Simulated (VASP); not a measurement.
# Hg4Pt (Im-3m) in VASP: single point with PBEsol+D3(BJ)

Aim: the single point of Hg4Pt with PBEsol+D3(BJ).

Everything below comes from runs of VASP 6.6.1. Logs are shortened: lines on timing, memory, paths and dates and some standing lists are left out, and cuts for length are marked.

### 1 The cell of the first run

Symmetry: Im-3m, No. 229, cubic system. The conventional cell has a = 6.200 Å, b = 6.200 Å, c = 6.200 Å, α = 90.00°, β = 90.00°, γ = 90.00°. Hg (site symmetry -3m) has 2 Pt at 2.68 Å and 6 Hg at 3.10 Å within 3.5 Å. Pt (site symmetry m-3m) has 8 Hg at 2.68 Å within 3.5 Å.

### 2 Single point, PBEsol+D3(BJ)

Input file INCAR:

```
PREC = Accurate ; ENCUT = 520
EDIFF = 1E-6 ; ISMEAR = -1
SIGMA = 0.01 ; LREAL = F
LASPH = T ; NELM = 80
ALGO = Normal ; ISIF = 2
LWAVE = F ; LCHARG = F
GGA = PS ; IVDW = 12
NBANDS = 37
```

Input file KPOINTS:

```
regular mesh
0
Gamma
  3 3 3
```

Input file POSCAR:

```
Hg4Pt
1.0
   -3.1000500000      3.1000500000      3.1000500000
    3.1000500000     -3.1000500000      3.1000500000
    3.1000500000      3.1000500000     -3.1000500000
Hg Pt
4 1
Direct
    0.5000000000      0.5000000000      0.5000000000
    0.5000000000      0.0000000000      0.0000000000
    0.0000000000      0.0000000000      0.5000000000
    0.0000000000      0.5000000000      0.0000000000
    0.0000000000      0.0000000000      0.0000000000
```

Potentials or basis: VASP PAW PBE potentials, release 64 (Hg, Pt).

Launch:

```sh
cat potpaw_PBE.64/Hg/POTCAR potpaw_PBE.64/Pt/POTCAR > POTCAR
mpirun -np 1 vasp_std > vasp.out
```

OUTCAR:

```text
PREC = Accurate
   ENCUT = 520
   EDIFF = 1E-6
   ISMEAR = -1
   LREAL = F
   LASPH = T
   NELM = 80
   ISIF = 2
   GGA = PS
   IVDW = 12
 IVDW          = 12

 ion  position               nearest neighbor table
   1  0.500  0.500  0.500-   5 2.68   5 2.68   4 3.10   2 3.10   2 3.10   4 3.10   3 3.10   3 3.10

   2  0.500  0.000  0.000-   5 2.68   5 2.68   4 3.10   1 3.10   1 3.10   3 3.10   3 3.10   4 3.10

   3  0.000  0.000  0.500-   5 2.68   5 2.68   4 3.10   1 3.10   2 3.10   4 3.10   2 3.10   1 3.10

   4  0.000  0.500  0.000-   5 2.68   5 2.68   3 3.10   1 3.10   2 3.10   3 3.10   1 3.10   2 3.10

   5  0.000  0.000  0.000-   1 2.68   2 2.68   3 2.68   4 2.68   3 2.68   4 2.68   2 2.68   1 2.68

  LATTYP: Found a body centered cubic cell.
 ALAT       =     6.2001000000

  Lattice vectors:

 A1 = (  -3.1000500000,   3.1000500000,   3.1000500000)
 A2 = (   3.1000500000,  -3.1000500000,   3.1000500000)
 A3 = (   3.1000500000,   3.1000500000,  -3.1000500000)

Analysis of symmetry for initial positions (statically):
=====================================================================
 Subroutine PRICEL returns:
 Original cell was already a primitive cell.

 Routine SETGRP: Setting up the symmetry group for a
 body centered cubic supercell.

 Subroutine GETGRP returns: Found 48 space group operations
 (whereof 48 operations were pure point group operations)
 out of a pool of 48 trial point group operations.

The static configuration has the point symmetry O_h .

Analysis of symmetry for dynamics (positions and initial velocities):
=====================================================================
 Subroutine PRICEL returns:
 Original cell was already a primitive cell.

 Routine SETGRP: Setting up the symmetry group for a
 body centered cubic supercell.

 Subroutine GETGRP returns: Found 48 space group operations
 (whereof 48 operations were pure point group operations)
 out of a pool of 48 trial point group operations.

The dynamic configuration has the point symmetry O_h .

 Subroutine INISYM returns: Found 48 space group operations
 (whereof 48 operations are pure point group operations),
 and found     1 'primitive' translations

----------------------------------------------------------------------------------------

                                     Primitive cell

  volume of cell :     119.1698

  direct lattice vectors                    reciprocal lattice vectors
    -3.100050000  3.100050000  3.100050000     0.000000000  0.161287721  0.161287721
     3.100050000 -3.100050000  3.100050000     0.161287721  0.000000000  0.161287721
     3.100050000  3.100050000 -3.100050000     0.161287721  0.161287721  0.000000000

  length of vectors
     5.369444106  5.369444106  5.369444106     0.228095283  0.228095283  0.228095283

  position of ions in fractional coordinates (direct lattice)
     0.500000000  0.500000000  0.500000000
     0.500000000  0.000000000  0.000000000
     0.000000000  0.000000000  0.500000000
     0.000000000  0.500000000  0.000000000
     0.000000000  0.000000000  0.000000000

  ion indices of the primitive-cell ions
   primitive index   ion index
                 1           1
                 2           2
                 3           3
                 4           4
                 5           5

----------------------------------------------------------------------------------------

 KPOINTS: regular mesh

Automatic generation of k-mesh.
 Grid dimensions read from file:
 generate k-points for:    3    3    3

 Generating k-lattice:

  Cartesian coordinates                     Fractional coordinates (reciprocal lattice)
     0.000000000  0.053762574  0.053762574     0.333333333  0.000000000  0.000000000
     0.053762574  0.000000000  0.053762574     0.000000000  0.333333333  0.000000000
     0.053762574  0.053762574  0.000000000     0.000000000  0.000000000  0.333333333

  Length of vectors
     0.076031761  0.076031761  0.076031761

  Shift w.r.t. Gamma in fractional coordinates (k-lattice)
     0.000000000  0.000000000  0.000000000

 Subroutine IBZKPT returns following result:
 ===========================================

 Found      4 irreducible k-points:

 Following reciprocal coordinates:
            Coordinates               Weight
  0.000000  0.000000  0.000000      1.000000
  0.333333  0.000000  0.000000     12.000000
  0.333333  0.333333  0.000000      8.000000
 -0.333333  0.333333  0.333333      6.000000
   k-points           NKPTS =      4   k-points in BZ     NKDIM =      4   number of bands    NBANDS=     37
   number of dos      NEDOS =    301   number of ions     NIONS =      5
   total plane-waves  NPLWV =  64000
   dimension x,y,z NGX =    40 NGY =   40 NGZ =   40
   dimension x,y,z NGXF=    80 NGYF=   80 NGZF=   80
   ions per type =               4   1
   NGX,Y,Z   is equivalent  to a cutoff of  12.38, 12.38, 12.38 a.u.
   NGXF,Y,Z  is equivalent  to a cutoff of  24.77, 24.77, 24.77 a.u.
 SYSTEM =  unknown system
   PREC   = accura    normal or accurate (medium, high low for compatibility)
   ISTART =      0    job   : 0-new  1-cont  2-samecut
   ICHARG =      2    charge: 1-file 2-atom 10-const
   ISPIN  =      1    spin polarized calculation?
   LNONCOLLINEAR =      F non collinear calculations
   LSORBIT =      F    spin-orbit coupling
   LASPH  =      T    aspherical Exc in radial PAW
   ENCUT  =  520.0 eV  38.22 Ry    6.18 a.u.   9.98  9.98  9.98*2*pi/ulx,y,z
   NELM   =     80;   NELMIN=  2; NELMDL= -5     # of ELM steps
   EDIFF  = 0.1E-05   stopping-criterion for ELM
   LREAL  =      F    real-space projection
   EDIFFG = 0.1E-04   stopping-criterion for IOM
   NSW    =      0    number of steps for IOM
   IBRION =     -1    ionic relax: 0-MD 1-quasi-New 2-CG
   NFREE  =      0    steps in history (QN), initial steepest desc. (CG)
   ISIF   =      2    stress and relaxation
   ISYM   =      2    0-nonsym 1-usesym 2-fastsym
   POTIM  = 0.5000    time-step for ionic-motion
   TEBEG  =    0.0;   TEEND  =   0.0 temperature during run
   PSTRESS=    0.0 pullay stress
   NELECT =      58.0000    total number of electrons
   NUPDOWN=      -1.0000    fix difference up-down
   EMIN   =  10.00;   EMAX   =-10.00  energy-range for DOS
   EFERMI =   0.00;   METHOD = LEGACY
   ISMEAR =    -1;   SIGMA  =   0.01  broadening in eV -4-tet -1-fermi 0-gaus
   EFERMI_NEDOS =   21; number of points for ismear=-14 and -15
   IALGO  =     38    algorithm
   IMIX   =      4    mixing-type and parameters
     AMIX     =   0.40;   BMIX     =  1.00
     AMIX_MAG =   1.60;   BMIX_MAG =  1.00
  volume/ion in A,a.u.               =      23.83       160.84
  Fermi-wavevector in a.u.,A,eV,Ry     =   1.287742  2.433479 22.562255  1.658279
  Thomas-Fermi vector in A             =   2.419738
   LORBIT       =      0    0 simple, 1 ext, 2 COOP (PROOUT), +10 PAW based schemes
   GGA     = PS    functional components
   LHFCALC =     F    Hartree Fock is set to
   AEXX    =    0.0000 exact exchange contribution
   IVDW    =    12    specifies the selected vdW correction
   LEPSILON=     F    determine dielectric tensor
   LRPA    =     F    only Hartree local field effects (RPA)
 non-spin polarized calculation
  energy-cutoff  :      520.00
  volume of cell :      119.17
 maximum number of plane-waves:      3222
   NGX = 19   NGY = 19   NGZ = 19

 number of electron      58.0000018 magnetization

 Free energy of the ion-electron system (eV)
  ---------------------------------------------------
  ext. energy  EPLUGINS =         0.00000000
  ---------------------------------------------------
  free energy    TOTEN  =        -9.53988353 eV

  energy without entropy =       -9.53372223  energy(sigma->0) =       -9.53680288

 E-fermi :   3.3264     XC(G=0): -10.7767

 val. band max:        3.1016986712   @ k =   0.0000   0.0000   0.0000
 cond. band min:       3.3264145926   @ k =   0.3333   0.0000   0.0000
 fundamental gap:      0.2247159214
 Fermi energy:         3.3264145926

 k-point     1 :       0.0000    0.0000    0.0000
  band No.  band energies     occupation
      1      -6.5160      2.00000
      2      -5.1714      2.00000
      3      -5.1714      2.00000
      4      -5.1146      2.00000
      5      -5.1146      2.00000
      6      -5.1146      2.00000
      7      -4.6733      2.00000
      8      -4.5899      2.00000
      9      -4.5899      2.00000
     10      -4.0395      2.00000
     11      -4.0395      2.00000
     12      -4.0395      2.00000
     13      -3.4912      2.00000
     14      -3.4912      2.00000
     15      -3.4912      2.00000
     16      -3.1139      2.00000
     17      -3.1139      2.00000
     18      -3.1139      2.00000
     19      -2.5501      2.00000
     20      -2.5501      2.00000
     21      -2.5501      2.00000
     22       0.2491      2.00000
     23       0.2492      2.00000
     24       0.2492      2.00000
     25       0.7983      2.00000
     26       0.7983      2.00000
     27       3.1017      2.00000
     28       3.1017      2.00000
     29       3.1017      2.00000
     30       4.3115      0.00000
     31       4.3115      0.00000
     32       4.3115      0.00000
     33       4.8949      0.00000
     34       4.8949      0.00000
     35       4.8949      0.00000
     36       7.5909      0.00000
     37      10.0521      0.00000

 k-point     2 :       0.3333    0.0000    0.0000
  band No.  band energies     occupation
      1      -5.8547      2.00000
      2      -4.9085      2.00000
      3      -4.8574      2.00000
      4      -4.7771      2.00000
      5      -4.7100      2.00000
      6      -4.5100      2.00000
      7      -4.3349      2.00000
      8      -4.2888      2.00000
      9      -4.1684      2.00000
     10      -4.0630      2.00000
     11      -3.9559      2.00000
     12      -3.8015      2.00000
     13      -3.8001      2.00000
     14      -3.5123      2.00000
     15      -3.4779      2.00000
     16      -3.3866      2.00000
     17      -3.3697      2.00000
     18      -3.2354      2.00000
     19      -3.2252      2.00000
     20      -3.0259      2.00000
     21      -3.0152      2.00000
     22      -1.3641      2.00000
     23      -0.4575      2.00000
     24      -0.2794      2.00000
     25      -0.0914      2.00000
     26       0.4834      2.00000
     27       0.5758      2.00000
     28       1.1149      2.00000
     29       3.3264      1.00000
     30       3.8282      0.00000
     31       4.3537      0.00000
     32       5.6610      0.00000
     33       6.9592      0.00000
     34       8.2707      0.00000
     35       8.3579      0.00000
     36       8.8553      0.00000
     37       9.3092      0.00000

 k-point     3 :       0.3333    0.3333    0.0000
  band No.  band energies     occupation
      1      -5.3681      2.00000
      2      -4.5940      2.00000
      3      -4.5940      2.00000
      4      -4.3868      2.00000
      5      -4.3868      2.00000
      6      -4.3152      2.00000
      7      -4.1249      2.00000
      8      -4.0344      2.00000
      9      -4.0344      2.00000
     10      -4.0341      2.00000
     11      -3.9806      2.00000
     12      -3.8687      2.00000
     13      -3.8687      2.00000
     14      -3.7914      2.00000
     15      -3.7914      2.00000
     16      -3.6290      2.00000
     17      -3.3636      2.00000
     18      -3.3636      2.00000
     19      -3.2493      2.00000
     20      -3.2493      2.00000
     21      -2.4195      2.00000
     22      -2.1741      2.00000
     23      -2.1741      2.00000
     24      -0.9504      2.00000
     25       0.1946      2.00000
     26       0.1946      2.00000
     27       0.3869      2.00000
     28       0.3869      2.00000
     29       2.1609      2.00000
     30       4.9267      0.00000
     31       5.8393      0.00000
     32       5.8393      0.00000
     33       8.0869      0.00000
     34       8.3576      0.00000
     35       8.3576      0.00000
     36      10.3705      0.00000
     37      11.2335      0.00000

 k-point     4 :      -0.3333    0.3333    0.3333
  band No.  band energies     occupation
      1      -5.2388      2.00000
      2      -4.8481      2.00000
      3      -4.8481      2.00000
      4      -4.8101      2.00000
      5      -4.4287      2.00000
      6      -4.4256      2.00000
      7      -4.4256      2.00000
      8      -4.2442      2.00000
      9      -4.0460      2.00000
     10      -4.0460      2.00000
     11      -3.9423      2.00000
     12      -3.7669      2.00000
     13      -3.7468      2.00000
     14      -3.7468      2.00000
     15      -3.4877      2.00000
     16      -3.4877      2.00000
     17      -3.1168      2.00000
     18      -3.0851      2.00000
     19      -3.0194      2.00000
     20      -3.0161      2.00000
     21      -2.5230      2.00000
     22      -0.7325      2.00000
     23      -0.7325      2.00000
     24      -0.5823      2.00000
     25      -0.3359      2.00000
     26      -0.3147      2.00000
     27       0.2397      2.00000
     28       0.2397      2.00000
     29       0.7450      2.00000
     30       2.9715      2.00000
     31       4.6112      0.00000
     32       5.1282      0.00000
     33       7.0105      0.00000
     34       7.0105      0.00000
     35       9.9381      0.00000
     36      11.1708      0.00000
     37      12.2458      0.00000

------------------------ aborting loop because EDIFF is reached ----------------------------------------

 Edisp (eV)   -2.15165

 E8    (eV) :    -1.4633

  FORCE on cell =-STRESS in cart. coord.  units (eV):
  Direction    XX          YY          ZZ          XY          YZ          ZX
  --------------------------------------------------------------------------------------
  -------------------------------------------------------------------------------------
  Total      -2.00346    -2.00346    -2.00346     0.00000    -0.00000     0.00000
  in kB     -26.93557   -26.93557   -26.93557     0.00000    -0.00000     0.00000
  external pressure =      -26.94 kB  Pullay stress =        0.00 kB

 VOLUME and BASIS-vectors are now :
 -----------------------------------------------------------------------------
  energy-cutoff  :      520.00
  volume of cell :      119.17
      direct lattice vectors                 reciprocal lattice vectors
    -3.100050000  3.100050000  3.100050000     0.000000000  0.161287721  0.161287721
     3.100050000 -3.100050000  3.100050000     0.161287721  0.000000000  0.161287721
     3.100050000  3.100050000 -3.100050000     0.161287721  0.161287721  0.000000000

 POSITION                                       TOTAL-FORCE (eV/Angst)
 -----------------------------------------------------------------------------------
      1.55002      1.55002      1.55002        -0.000000      0.000000      0.000000
     -1.55002      1.55002      1.55002         0.000000     -0.000000      0.000000
      1.55002      1.55002     -1.55002        -0.000000      0.000000     -0.000000
      1.55002     -1.55002      1.55002         0.000000     -0.000000     -0.000000
      0.00000      0.00000      0.00000         0.000000      0.000000      0.000000
 -----------------------------------------------------------------------------------
    total drift:                                0.000000     -0.000000      0.000000

  FREE ENERGIE OF THE ION-ELECTRON SYSTEM (eV)
  ---------------------------------------------------
  free  energy   TOTEN  =       -11.6915347184 eV

  energy  without entropy=      -11.6853734101  energy(sigma->0) =      -11.68845406
```

It took 20 s on 1 thread of AMD EPYC 7R13 (Zen 3), shared host; peak memory 0.22 GiB.

Results:

| Quantity | Value |
| --- | --- |
| Free energy | -11.6915 eV |
| Pressure | -2.7 GPa |
| Band gap on the k mesh | zero (band 29 reaches 3.33 eV, above the bottom of band 30 at 2.97 eV) |
| Dispersion energy per atom | -0.430 eV |

Levels at points of the mesh, in eV from the Fermi level:
```
           k point  band 27  band 28  band 29  band 30  band 31  band 32
(0.00, 0.00, 0.00)    -0.22    -0.22    -0.22     0.99     0.99     0.99
```

Caveat: the k points lie up to 0.48 Å⁻¹ apart; three body term missing; the PAW data sets were made with another functional, which shifts forces and pressure a little; spin-orbit coupling is left out, which moves the levels of the heavy elements; pairwise dispersion overbinds metals, which lowers pressure and volume.
